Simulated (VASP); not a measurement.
# La3Zn (Pm-3m) in VASP: a series of runs

Runs on La3Zn. Level: PBEsol+D4. Tasks: single point.

Program: VASP 6.6.1. These are calculated values, not measurements. Logs are shortened: lines on timing, memory, paths and dates and some standing lists are left out, and cuts for length are marked.

### 1 Starting point

It takes space group Pm-3m (No. 221, cubic). The conventional cell has a = 4.807 Å, b = 4.807 Å, c = 4.807 Å, α = 90.00°, β = 90.00°, γ = 90.00°. La (site symmetry 4/mmm) is surrounded by 8 La at 3.40 Å and 4 Zn at 3.40 Å. Zn (site symmetry m-3m) has 12 La at 3.40 Å as nearest neighbours.

The cell comes from a database or a generator and needn't be the stable form of this composition.

### 2 Single point, PBEsol+D4

INCAR reads:

```
ALGO = Normal ; EDIFF = 1E-6
ENCUT = 520 ; GGA = PS
ISIF = 2 ; ISMEAR = 0
IVDW = 13 ; LASPH = T
LCHARG = F ; LREAL = F
LWAVE = F ; NBANDS = 30
NELM = 100 ; PREC = Accurate
SIGMA = 0.1
```

KPOINTS reads:

```
k-points
0
Gamma
  5 5 5
```

POSCAR reads:

```
La3Zn
1.0
    4.8067672063      0.0000000000      0.0000000000
    0.0000000000      4.8067691990      0.0000000000
    0.0000000000      0.0000000000      4.8067672063
La Zn
3 1
Direct
    0.0000000000      0.5000000000      0.5000000000
    0.5000000000      0.0000000000      0.5000000000
    0.5000000000      0.5000000000      0.0000000000
    0.0000000000      0.0000000000      0.0000000000
```

Potentials or basis: VASP PAW PBE potentials, release 64 (La, Zn).

On the command line:

```sh
cat potpaw_PBE.64/La/POTCAR potpaw_PBE.64/Zn/POTCAR > POTCAR
mpirun -np 1 vasp_std > vasp.out
```

OUTCAR:

```text
EDIFF = 1E-6
   ENCUT = 520
   GGA = PS
   ISIF = 2
   ISMEAR = 0
   IVDW = 13
   LASPH = T
   LREAL = F
   NELM = 100
   PREC = Accurate

 ion  position               nearest neighbor table
   1  0.000  0.500  0.500-   3 3.40   3 3.40   3 3.40   3 3.40   2 3.40   2 3.40   2 3.40   2 3.40

   2  0.500  0.000  0.500-   1 3.40   3 3.40   3 3.40   1 3.40   3 3.40   3 3.40   1 3.40   1 3.40

   3  0.500  0.500  0.000-   1 3.40   1 3.40   1 3.40   1 3.40   2 3.40   2 3.40   2 3.40   2 3.40

   4  0.000  0.000  0.000-

  LATTYP: Found a simple cubic cell.
 ALAT       =     4.8067672063

  Lattice vectors:

 A1 = (   4.8067672063,   0.0000000000,   0.0000000000)
 A2 = (   0.0000000000,   4.8067691990,   0.0000000000)
 A3 = (   0.0000000000,   0.0000000000,   4.8067672063)

Analysis of symmetry for initial positions (statically):
=====================================================================
 Subroutine PRICEL returns:
 Original cell was already a primitive cell.

 Routine SETGRP: Setting up the symmetry group for a
 simple cubic supercell.

 Subroutine GETGRP returns: Found 48 space group operations
 (whereof 48 operations were pure point group operations)
 out of a pool of 48 trial point group operations.

The static configuration has the point symmetry O_h .

Analysis of symmetry for dynamics (positions and initial velocities):
=====================================================================
 Subroutine PRICEL returns:
 Original cell was already a primitive cell.

 Routine SETGRP: Setting up the symmetry group for a
 simple cubic supercell.

 Subroutine GETGRP returns: Found 48 space group operations
 (whereof 48 operations were pure point group operations)
 out of a pool of 48 trial point group operations.

The dynamic configuration has the point symmetry O_h .

 Subroutine INISYM returns: Found 48 space group operations
 (whereof 48 operations are pure point group operations),
 and found     1 'primitive' translations

----------------------------------------------------------------------------------------

                                     Primitive cell

  volume of cell :     111.0605

  direct lattice vectors                    reciprocal lattice vectors
     4.806767206  0.000000000  0.000000000     0.208040031  0.000000000  0.000000000
     0.000000000  4.806769199  0.000000000     0.000000000  0.208039945  0.000000000
     0.000000000  0.000000000  4.806767206     0.000000000  0.000000000  0.208040031

  length of vectors
     4.806767206  4.806769199  4.806767206     0.208040031  0.208039945  0.208040031

  position of ions in fractional coordinates (direct lattice)
     0.000000000  0.500000000  0.500000000
     0.500000000  0.000000000  0.500000000
     0.500000000  0.500000000  0.000000000
     0.000000000  0.000000000  0.000000000

  ion indices of the primitive-cell ions
   primitive index   ion index
                 1           1
                 2           2
                 3           3
                 4           4

----------------------------------------------------------------------------------------

 KPOINTS: k-points

Automatic generation of k-mesh.
 Grid dimensions read from file:
 generate k-points for:    5    5    5

 Generating k-lattice:

  Cartesian coordinates                     Fractional coordinates (reciprocal lattice)
     0.041608006  0.000000000  0.000000000     0.200000000  0.000000000  0.000000000
     0.000000000  0.041607989  0.000000000     0.000000000  0.200000000  0.000000000
     0.000000000  0.000000000  0.041608006     0.000000000  0.000000000  0.200000000

  Length of vectors
     0.041608006  0.041607989  0.041608006

  Shift w.r.t. Gamma in fractional coordinates (k-lattice)
     0.000000000  0.000000000  0.000000000

 Subroutine IBZKPT returns following result:
 ===========================================

 Found     10 irreducible k-points:

 Following reciprocal coordinates:
            Coordinates               Weight
  0.000000  0.000000  0.000000      1.000000
  0.200000  0.000000  0.000000      6.000000
  0.400000  0.000000  0.000000      6.000000
  0.200000  0.200000  0.000000     12.000000
  0.400000  0.200000  0.000000     24.000000
  0.400000  0.400000  0.000000     12.000000
  0.200000  0.200000  0.200000      8.000000
  0.400000  0.200000  0.200000     24.000000
  0.400000  0.400000  0.200000     24.000000
  0.400000  0.400000  0.400000      8.000000
   k-points           NKPTS =     10   k-points in BZ     NKDIM =     10   number of bands    NBANDS=     30
   number of dos      NEDOS =    301   number of ions     NIONS =      4
   total plane-waves  NPLWV =  46656
   dimension x,y,z NGX =    36 NGY =   36 NGZ =   36
   dimension x,y,z NGXF=    72 NGYF=   72 NGZF=   72
   ions per type =               3   1
   NGX,Y,Z   is equivalent  to a cutoff of  12.45, 12.45, 12.45 a.u.
   NGXF,Y,Z  is equivalent  to a cutoff of  24.90, 24.90, 24.90 a.u.
 SYSTEM =  unknown system
   PREC   = accura    normal or accurate (medium, high low for compatibility)
   ISTART =      0    job   : 0-new  1-cont  2-samecut
   ICHARG =      2    charge: 1-file 2-atom 10-const
   ISPIN  =      1    spin polarized calculation?
   LNONCOLLINEAR =      F non collinear calculations
   LSORBIT =      F    spin-orbit coupling
   LASPH  =      T    aspherical Exc in radial PAW
   ENCUT  =  520.0 eV  38.22 Ry    6.18 a.u.   8.94  8.94  8.94*2*pi/ulx,y,z
   NELM   =    100;   NELMIN=  2; NELMDL= -5     # of ELM steps
   EDIFF  = 0.1E-05   stopping-criterion for ELM
   LREAL  =      F    real-space projection
   EDIFFG = 0.1E-04   stopping-criterion for IOM
   NSW    =      0    number of steps for IOM
   IBRION =     -1    ionic relax: 0-MD 1-quasi-New 2-CG
   NFREE  =      0    steps in history (QN), initial steepest desc. (CG)
   ISIF   =      2    stress and relaxation
   ISYM   =      2    0-nonsym 1-usesym 2-fastsym
   POTIM  = 0.5000    time-step for ionic-motion
   TEBEG  =    0.0;   TEEND  =   0.0 temperature during run
   PSTRESS=    0.0 pullay stress
   NELECT =      45.0000    total number of electrons
   NUPDOWN=      -1.0000    fix difference up-down
   EMIN   =  10.00;   EMAX   =-10.00  energy-range for DOS
   EFERMI =   0.00;   METHOD = LEGACY
   ISMEAR =     0;   SIGMA  =   0.10  broadening in eV -4-tet -1-fermi 0-gaus
   EFERMI_NEDOS =   21; number of points for ismear=-14 and -15
   IALGO  =     38    algorithm
   IMIX   =      4    mixing-type and parameters
     AMIX     =   0.40;   BMIX     =  1.00
     AMIX_MAG =   1.60;   BMIX_MAG =  1.00
  volume/ion in A,a.u.               =      27.77       187.37
  Fermi-wavevector in a.u.,A,eV,Ry     =   1.211414  2.289240 19.966868  1.467523
  Thomas-Fermi vector in A             =   2.346930
   LORBIT       =      0    0 simple, 1 ext, 2 COOP (PROOUT), +10 PAW based schemes
   GGA     = PS    functional components
   LHFCALC =     F    Hartree Fock is set to
   AEXX    =    0.0000 exact exchange contribution
   IVDW    =    13    specifies the selected vdW correction
   LEPSILON=     F    determine dielectric tensor
   LRPA    =     F    only Hartree local field effects (RPA)
 non-spin polarized calculation
 Gauss-broadening in eV      SIGMA  =   0.10
  energy-cutoff  :      520.00
  volume of cell :      111.06
 maximum number of plane-waves:      3005
 NGX is ok and might be reduce to    36
   NGX = 17   NGY = 17   NGZ = 17

 number of electron      45.0000026 magnetization

 Free energy of the ion-electron system (eV)
  ---------------------------------------------------
  ext. energy  EPLUGINS =         0.00000000
  ---------------------------------------------------
  free energy    TOTEN  =       -17.88764925 eV

  energy without entropy =      -17.86277397  energy(sigma->0) =      -17.87521161

 E-fermi :   8.2392     XC(G=0): -10.4996

 val. band max:        8.1536170656   @ k =   0.4000   0.4000   0.2000
 cond. band min:       8.2585374430   @ k =   0.4000   0.4000   0.2000
 fundamental gap:      0.1049203774
 Fermi energy:         8.2391650346

 k-point     1 :       0.0000    0.0000    0.0000
  band No.  band energies     occupation
      1     -24.5441      2.00000
      2     -23.9715      2.00000
      3     -23.9715      2.00000
      4      -9.0281      2.00000
      5      -9.0281      2.00000
      6      -9.0281      2.00000
[... 22 lines left out ...]
     29      10.3419      0.00000
     30      10.3435      0.00000

 k-point     2 :       0.2000    0.0000    0.0000
  band No.  band energies     occupation
      1     -24.4983      2.00000
      2     -24.0217      2.00000
      3     -23.9704      2.00000
      4      -8.9353      2.00000
      5      -8.9353      2.00000
      6      -8.8835      2.00000
[... 22 lines left out ...]
     29      10.1661      0.00000
     30      10.3519      0.00000

 k-point     3 :       0.4000    0.0000    0.0000
  band No.  band energies     occupation
      1     -24.3902      2.00000
      2     -24.1369      2.00000
      3     -23.9687      2.00000
      4      -8.7357      2.00000
      5      -8.7357      2.00000
      6      -8.4745      2.00000
[... 22 lines left out ...]
     29       9.7179      0.00000
     30      10.1672      0.00000

 k-point     4 :       0.2000    0.2000    0.0000
  band No.  band energies     occupation
      1     -24.4554      2.00000
      2     -24.0394      2.00000
      3     -23.9974      2.00000
      4      -9.0163      2.00000
      5      -8.8388      2.00000
      6      -8.6117      2.00000
[... 154 lines left out ...]
     29      10.1343      0.00000
     30      10.1569      0.00000

 k-point     9 :       0.4000    0.4000    0.2000
  band No.  band energies     occupation
      1     -24.2420      2.00000
      2     -24.1443      2.00000
      3     -24.1028      2.00000
      4      -9.3135      2.00000
      5      -8.7936      2.00000
      6      -8.4844      2.00000
[... 22 lines left out ...]
     29      10.0967      0.00000
     30      10.1644      0.00000

 k-point    10 :       0.4000    0.4000    0.4000
  band No.  band energies     occupation
      1     -24.1977      2.00000
      2     -24.1417      2.00000
      3     -24.1417      2.00000
      4      -9.6242      2.00000
      5      -8.7933      2.00000
      6      -8.7726      2.00000
[... 22 lines left out ...]
     29       9.9330      0.00000
     30      10.2152      0.00000

------------------------ aborting loop because EDIFF is reached ----------------------------------------

  DFT-D4 for vdW energy calculation

  Edisp (eV):   -0.77594

  FORCE on cell =-STRESS in cart. coord.  units (eV):
  Direction    XX          YY          ZZ          XY          YZ          ZX
  --------------------------------------------------------------------------------------
  -------------------------------------------------------------------------------------
  Total       0.06065     0.06065     0.06065     0.00000     0.00000    -0.00000
  in kB       0.87501     0.87501     0.87501     0.00000     0.00000    -0.00000
  external pressure =        0.88 kB  Pullay stress =        0.00 kB

 VOLUME and BASIS-vectors are now :
 -----------------------------------------------------------------------------
  energy-cutoff  :      520.00
  volume of cell :      111.06
      direct lattice vectors                 reciprocal lattice vectors
     4.806767206  0.000000000  0.000000000     0.208040031  0.000000000  0.000000000
     0.000000000  4.806769199  0.000000000     0.000000000  0.208039945  0.000000000
     0.000000000  0.000000000  4.806767206     0.000000000  0.000000000  0.208040031

 POSITION                                       TOTAL-FORCE (eV/Angst)
 -----------------------------------------------------------------------------------
      0.00000      2.40338      2.40338         0.000000      0.000000      0.000000
      2.40338      0.00000      2.40338         0.000000      0.000000      0.000000
      2.40338      2.40338      0.00000         0.000000      0.000000      0.000000
      0.00000      0.00000      0.00000         0.000000      0.000000      0.000000
 -----------------------------------------------------------------------------------
    total drift:                               -0.000000      0.000000      0.000000

  FREE ENERGIE OF THE ION-ELECTRON SYSTEM (eV)
  ---------------------------------------------------
  free  energy   TOTEN  =       -18.6635923746 eV

  energy  without entropy=      -18.6387170898  energy(sigma->0) =      -18.65115473
```

It took 26 s on 1 thread of AMD EPYC 9R45 (Zen 5), shared host; peak memory 0.19 GiB.

Results:

```yaml
Free_energy: -18.6636 eV
Pressure: 0.1 GPa
Band_gap_on_the_k_mesh: none (metal or under the smearing width)
Dispersion_energy_per_atom: -0.194 eV
```

Levels at points of the mesh, in eV from the Fermi level:
```
           k point  band 19  band 20  band 21  band 22  band 23  band 24  band 25  band 26  band 27  band 28
(0.00, 0.00, 0.00)    -3.00    -1.12    -1.12    -1.12    -0.98    -0.98     1.38     1.38     1.38     1.58
```

Caveat: the PAW data sets were made with another functional, which shifts forces and pressure a little; pairwise dispersion overbinds metals, which lowers pressure and volume.

### 3 Single point, PBEsol+D4

This run uses another cell than the first one, of 30.57 Å³/atom, 1.101 times its volume.

INCAR reads:

```
  PREC = Accurate
  ENCUT = 520
  EDIFF = 1E-6
  ISMEAR = 0
  SIGMA = 0.1
  LREAL = F
  LASPH = T
  NELM = 100
  ALGO = Normal
  ISIF = 2
  LWAVE = F
  LCHARG = F
  GGA = PS
  IVDW = 13
  NBANDS = 30
```

KPOINTS reads:

```
Automatic mesh
0
Gamma
  5 5 5
```

POSCAR reads:

```
La3Zn
1.0
    4.9636630000      0.0000000000      0.0000000000
    0.0000000000      4.9636630000      0.0000000000
    0.0000000000      0.0000000000      4.9636630000
La Zn
3 1
Direct
    0.0000000000      0.5000000000      0.5000000000
    0.5000000000      0.0000000000      0.5000000000
    0.5000000000      0.5000000000      0.0000000000
    0.0000000000      0.0000000000      0.0000000000
```

Potentials or basis: VASP PAW PBE potentials, release 64 (La, Zn).

On the command line:

```sh
cat potpaw_PBE.64/La/POTCAR potpaw_PBE.64/Zn/POTCAR > POTCAR
mpirun -np 1 vasp_std > vasp.out
```

It took 30 s on 1 thread of AMD EPYC 9R45 (Zen 5), shared host; peak memory 0.23 GiB.

It converged, with:

```
Free energy                : -18.5373 eV
Pressure                   : -3.4 GPa
Band gap on the k mesh     : none (metal or under the smearing width)
Dispersion energy per atom : -0.177 eV
```

Levels at points of the mesh, in eV from the Fermi level:
| k point | band 20 | band 21 | band 22 | band 23 | band 24 | band 25 | band 26 | band 27 |
| --- | --- | --- | --- | --- | --- | --- | --- | --- |
| (0.00, 0.00, 0.00) | -0.92 | -0.92 | -0.92 | -0.85 | -0.85 | 1.31 | 1.31 | 1.31 |

Caveat: the PAW data sets were made with another functional, which shifts forces and pressure a little; pairwise dispersion overbinds metals, which lowers pressure and volume.
